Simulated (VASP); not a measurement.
# MgTl (Pm-3m) in VASP: further runs

Runs on MgTl. Level: r2SCAN. Tasks: relaxation of the atoms.

Everything below comes from runs of VASP 6.6.1. Logs are shortened: lines on timing, memory, paths and dates and some standing lists are left out, and cuts for length are marked.

## 1. The cell of the first run

Symmetry: Pm-3m, No. 221, cubic system. Conventional cell: a = 3.679 Å, b = 3.679 Å, c = 3.679 Å, α = 90.00°, β = 90.00°, γ = 90.00°. Within 4.2 Å of Mg (site symmetry m-3m) lie 8 Tl at 3.19 Å and 6 Mg at 3.68 Å. Tl (site symmetry m-3m) has 8 Mg at 3.19 Å and 6 Tl at 3.68 Å within 4.2 Å.

## 2. Relaxation of the atoms, r2SCAN

Contents of POSCAR:

```
MgTl
1.0
    3.6786305000      0.0000000000      0.0000000000
    0.0000000000      3.6786305000      0.0000000000
    0.0000000000      0.0000000000      3.6786305000
Mg Tl
1 1
Direct
    0.0000000000      0.0000000000      0.0000000000
    0.5000000000      0.5000000000      0.5000000000
```

Contents of INCAR.step1:

```
SYSTEM = MgTl
  PREC = Accurate
  ENCUT = 520
  ISMEAR = -1
  SIGMA = 0.1
  LREAL = .False.
  LASPH = .True.
  NELM = 60
  GGA = PE
  ALGO = Normal
  EDIFF = 1E-4
  LWAVE = .True.
  LCHARG = .False.
```

Contents of INCAR.step2:

```
SYSTEM = MgTl
  PREC = Accurate
  ENCUT = 520
  EDIFF = 1E-6
  ISMEAR = -1
  SIGMA = 0.1
  LREAL = .False.
  LASPH = .True.
  NELM = 60
  ALGO = Normal
  ISIF = 2
  LWAVE = .False.
  LCHARG = .False.
  METAGGA = R2SCAN
  LMIXTAU = .True.
  IBRION = 2
  NSW = 50
  EDIFFG = -0.01
  ISTART = 1
```

Contents of KPOINTS:

```
Automatic mesh
0
Gamma
  9 9 9
  0 0 0
```

Potentials or basis: VASP PAW PBE potentials, release 64 (Mg, Tl_d).

Started as:

```
$ cat potpaw_PBE.64/Mg/POTCAR potpaw_PBE.64/Tl_d/POTCAR > POTCAR
$ cp INCAR.step1 INCAR
$ mpirun -np 1 vasp_std > vasp.out
$ cp INCAR.step2 INCAR
$ mpirun -np 1 vasp_std > vasp.out
```

OUTCAR:

```text
SYSTEM = MgTl
   PREC = Accurate
   ENCUT = 520
   EDIFF = 1E-6
   ISMEAR = -1
   LREAL = .False.
   LASPH = .True.
   NELM = 60
   ISIF = 2
   METAGGA = R2SCAN
   IBRION = 2
   NSW = 50
   EDIFFG = -0.01
   ISTART = 1

 ion  position               nearest neighbor table
   1  0.000  0.000  0.000-   2 3.19   2 3.19   2 3.19   2 3.19   2 3.19   2 3.19   2 3.19   2 3.19

   2  0.500  0.500  0.500-   1 3.19   1 3.19   1 3.19   1 3.19   1 3.19   1 3.19   1 3.19   1 3.19

  LATTYP: Found a simple cubic cell.
 ALAT       =     3.6786305000

  Lattice vectors:

 A1 = (   3.6786305000,   0.0000000000,   0.0000000000)
 A2 = (   0.0000000000,   3.6786305000,   0.0000000000)
 A3 = (   0.0000000000,   0.0000000000,   3.6786305000)

Analysis of symmetry for initial positions (statically):
=====================================================================
 Subroutine PRICEL returns:
 Original cell was already a primitive cell.

 Routine SETGRP: Setting up the symmetry group for a
 simple cubic supercell.

 Subroutine GETGRP returns: Found 48 space group operations
 (whereof 48 operations were pure point group operations)
 out of a pool of 48 trial point group operations.

The static configuration has the point symmetry O_h .

Analysis of symmetry for dynamics (positions and initial velocities):
=====================================================================
 Subroutine PRICEL returns:
 Original cell was already a primitive cell.

 Routine SETGRP: Setting up the symmetry group for a
 simple cubic supercell.

 Subroutine GETGRP returns: Found 48 space group operations
 (whereof 48 operations were pure point group operations)
 out of a pool of 48 trial point group operations.

The dynamic configuration has the point symmetry O_h .

 Subroutine INISYM returns: Found 48 space group operations
 (whereof 48 operations are pure point group operations),
 and found     1 'primitive' translations

----------------------------------------------------------------------------------------

                                     Primitive cell

  volume of cell :      49.7804

  direct lattice vectors                    reciprocal lattice vectors
     3.678630500  0.000000000  0.000000000     0.271840295  0.000000000  0.000000000
     0.000000000  3.678630500  0.000000000     0.000000000  0.271840295  0.000000000
     0.000000000  0.000000000  3.678630500     0.000000000  0.000000000  0.271840295

[... 85 lines left out ...]
   EDIFFG = -.1E-01   stopping-criterion for IOM
   NSW    =     50    number of steps for IOM
   IBRION =      2    ionic relax: 0-MD 1-quasi-New 2-CG
   NFREE  =      1    steps in history (QN), initial steepest desc. (CG)
   ISIF   =      2    stress and relaxation
   ISYM   =      2    0-nonsym 1-usesym 2-fastsym
   POTIM  = 0.5000    time-step for ionic-motion
   TEBEG  =    0.0;   TEEND  =   0.0 temperature during run
   PSTRESS=    0.0 pullay stress
   NELECT =      15.0000    total number of electrons
   NUPDOWN=      -1.0000    fix difference up-down
   EMIN   =  10.00;   EMAX   =-10.00  energy-range for DOS
   EFERMI =   0.00;   METHOD = LEGACY
   ISMEAR =    -1;   SIGMA  =   0.10  broadening in eV -4-tet -1-fermi 0-gaus
   EFERMI_NEDOS =   21; number of points for ismear=-14 and -15
   IALGO  =     38    algorithm
   IMIX   =      4    mixing-type and parameters
     AMIX     =   0.40;   BMIX     =  1.00
     AMIX_MAG =   1.60;   BMIX_MAG =  1.00
  volume/ion in A,a.u.               =      24.89       167.97
  Fermi-wavevector in a.u.,A,eV,Ry     =   1.097537  2.074044 16.389401  1.204587
  Thomas-Fermi vector in A             =   2.233899
   LORBIT       =      0    0 simple, 1 ext, 2 COOP (PROOUT), +10 PAW based schemes
   METAGGA = R2SCAN    functional components
   LHFCALC =     F    Hartree Fock is set to
   AEXX    =    0.0000 exact exchange contribution
   IVDW    =     0    specifies the selected vdW correction
   LEPSILON=     F    determine dielectric tensor
   LRPA    =     F    only Hartree local field effects (RPA)
 conjugate gradient relaxation of ions
 non-spin polarized calculation
  energy-cutoff  :      520.00
  volume of cell :       49.78
 maximum number of plane-waves:      1357
 NGX is ok and might be reduce to    28
   NGX = 13   NGY = 13   NGZ = 13

 number of electron      14.9999999 magnetization

 Free energy of the ion-electron system (eV)
  ---------------------------------------------------
  ext. energy  EPLUGINS =         0.00000000
  ---------------------------------------------------
  free energy    TOTEN  =       -57.40185239 eV

  energy without entropy =      -57.37707578  energy(sigma->0) =      -57.38946408

 E-fermi :   5.2776     XC(G=0): -10.3450

 val. band max:        5.1891349550   @ k =   0.4444   0.3333   0.3333
 cond. band min:       5.3324542064   @ k =   0.3333   0.2222   0.1111
 fundamental gap:      0.1433192514
 Fermi energy:         5.2775934970

 k-point     1 :       0.0000    0.0000    0.0000
  band No.  band energies     occupation
      1      -6.9823      2.00000
      2      -6.9823      2.00000
      3      -6.6472      2.00000
      4      -6.6472      2.00000
      5      -6.6472      2.00000
      6      -4.6780      2.00000
      7       7.7627      0.00000
      8       7.7627      0.00000
      9       7.7627      0.00000
     10       8.9185      0.00000
     11      10.7018      0.00000
[... 309 lines left out ...]
 k-point    24 :       0.4444    0.3333    0.1111
  band No.  band energies     occupation
      1      -6.9358      2.00000
      2      -6.8083      2.00000
      3      -6.7812      2.00000
      4      -6.7482      2.00000
      5      -6.5436      2.00000
      6      -1.2734      2.00000
      7       2.0331      2.00000
      8       4.1585      1.99997
      9       6.9107      0.00000
     10       9.7088      0.00000
     11      11.6941      0.00000

 [... further k-points ...]
[... 5 lines left out ...]
  --------------------------------------------------------------------------------------
  -------------------------------------------------------------------------------------
  Total       -0.5305970     -0.5305970     -0.5305970      0.0000000      0.0000000     -0.0000000
  in kB      -17.0772071    -17.0772071    -17.0772071      0.0000000      0.0000000     -0.0000000
  external PRESSURE =     -17.0772071 kB  Pullay stress =       0.0000000 kB

 VOLUME and BASIS-vectors are now :
 -----------------------------------------------------------------------------
  energy-cutoff  :      520.00
  volume of cell :       49.78
      direct lattice vectors                 reciprocal lattice vectors
     3.678630500  0.000000000  0.000000000     0.271840295  0.000000000  0.000000000
     0.000000000  3.678630500  0.000000000     0.000000000  0.271840295  0.000000000
     0.000000000  0.000000000  3.678630500     0.000000000  0.000000000  0.271840295

 POSITION                                       TOTAL-FORCE (eV/Angst)
 -----------------------------------------------------------------------------------
      0.00000      0.00000      0.00000         0.000000      0.000000      0.000000
      1.83932      1.83932      1.83932         0.000000      0.000000      0.000000
 -----------------------------------------------------------------------------------
    total drift:                                0.000000      0.000000      0.000000

  FREE ENERGIE OF THE ION-ELECTRON SYSTEM (eV)
  ---------------------------------------------------
  free  energy   TOTEN  =       -57.4018523879 eV

  energy  without entropy=      -57.3770757783  energy(sigma->0) =      -57.38946408

 reached required accuracy - stopping structural energy minimisation
```

OSZICAR.step1:

```text
N       E                     dE             d eps       ncg     rms          rms(c)
DAV:   1     0.524738292403E+02    0.52474E+02   -0.74126E+03   818   0.116E+03
DAV:   2    -0.301428696464E+01   -0.55488E+02   -0.53607E+02   824   0.214E+02
DAV:   3    -0.390294777320E+01   -0.88866E+00   -0.87100E+00   907   0.245E+01
DAV:   4    -0.390966455177E+01   -0.67168E-02   -0.67117E-02   845   0.216E+00
DAV:   5    -0.390974390723E+01   -0.79355E-04   -0.79355E-04   878   0.254E-01    0.240E+00
DAV:   6    -0.385128592261E+01    0.58458E-01   -0.55031E-02   836   0.238E+00    0.165E+00
DAV:   7    -0.382605551709E+01    0.25230E-01   -0.39095E-02   839   0.190E+00    0.587E-01
DAV:   8    -0.382524536591E+01    0.81015E-03   -0.32478E-03   865   0.422E-01    0.668E-02
DAV:   9    -0.382519928482E+01    0.46081E-04   -0.19671E-04   798   0.105E-01
   1 F= -.38251993E+01 E0= -.38104305E+01  d E =-.295375E-01
```

It took 25 s on 1 thread of Intel Xeon 6975P-C (Granite Rapids), shared host; peak memory 0.17 GiB.

Results:

```yaml
Free_energy: -57.4019 eV
Pressure_after_relaxing: -1.7 GPa
Band_gap_on_the_k_mesh: zero (an odd number of electrons rules out a gap without spin polarisation)
```

Final structure:
```
Mg Tl
1.0
     3.67863    0.00000    0.00000
     0.00000    3.67863    0.00000
     0.00000    0.00000    3.67863
Mg Tl
1 1
Direct
  0.00000 0.00000 0.00000
  0.50000 0.50000 0.50000
```

Levels at points of the mesh, in eV from the Fermi level:
```tsv
k point	band 3	band 4	band 5	band 6	band 7	band 8	band 9	band 10	band 11
(0.00, 0.00, 0.00)	-11.92	-11.92	-11.92	-9.96	2.49	2.49	2.49	3.64	5.42
```

Caveat: the relaxation stopped at its first step, so nothing moved; the PAW data sets were made with another functional, which shifts forces and pressure a little; spin-orbit coupling is left out, which moves the levels of the heavy elements.

## 3. Relaxation of the atoms, r2SCAN

This run uses another cell than the first one, of 25.37 Å³/atom.

Contents of POSCAR:

```
MgTl
1.0
    3.7020619000      0.0000000000      0.0000000000
    0.0000000000      3.7020619000      0.0000000000
    0.0000000000      0.0000000000      3.7020619000
Mg Tl
1 1
Direct
    0.0000000000      0.0000000000      0.0000000000
    0.5000000000      0.5000000000      0.5000000000
```

Contents of INCAR.step1:

```
PREC = Accurate
ENCUT = 520
ISMEAR = -1
SIGMA = 0.1
LREAL = F
LASPH = T
NELM = 60
GGA = PE
ALGO = Normal
EDIFF = 1E-4
LWAVE = T
LCHARG = F
```

Contents of INCAR.step2:

```
PREC = Accurate
ENCUT = 520
EDIFF = 1E-6
ISMEAR = -1
SIGMA = 0.1
LREAL = F
LASPH = T
NELM = 60
ALGO = Normal
ISIF = 2
LWAVE = F
LCHARG = F
METAGGA = R2SCAN
LMIXTAU = T
IBRION = 2
NSW = 50
EDIFFG = -0.01
ISTART = 1
```

Contents of KPOINTS:

```
Automatic mesh
0
Gamma
  9 9 9
```

Potentials or basis: VASP PAW PBE potentials, release 64 (Mg, Tl_d).

Started as:

```
$ cat potpaw_PBE.64/Mg/POTCAR potpaw_PBE.64/Tl_d/POTCAR > POTCAR
$ cp INCAR.step1 INCAR
$ mpirun -np 1 vasp_std > vasp.out
$ cp INCAR.step2 INCAR
$ mpirun -np 1 vasp_std > vasp.out
```

Run time: 25 s. Hardware: 1 thread of Intel Xeon 6975P-C (Granite Rapids), shared host; peak memory 0.17 GiB.

The run converged. Its results:

```yaml
Free_energy: -57.3901 eV
Pressure_after_relaxing: -2.3 GPa
Band_gap_on_the_k_mesh: zero (an odd number of electrons rules out a gap without spin polarisation)
```

Final structure:
```yaml
crystal:
  lattice:
    - [3.70206, 0.00000, 0.00000]
    - [0.00000, 3.70206, 0.00000]
    - [0.00000, 0.00000, 3.70206]
  atoms:
    - { symbol: Mg, position: [0.00000, 0.00000, 0.00000] }
    - { symbol: Tl, position: [0.50000, 0.50000, 0.50000] }
```

Levels at points of the mesh, in eV from the Fermi level:
```
           k point  band 3  band 4  band 5  band 6  band 7  band 8  band 9  band 10  band 11
(0.00, 0.00, 0.00)  -11.90  -11.90  -11.90   -9.83    2.47    2.47    2.47     3.48     5.40
```

Caveat: the relaxation stopped at its first step, so nothing moved; the PAW data sets were made with another functional, which shifts forces and pressure a little; spin-orbit coupling is left out, which moves the levels of the heavy elements.

[end of part 1 of 2]

The gap in the log of VASP goes by the Fermi energy; the results here count the filled bands.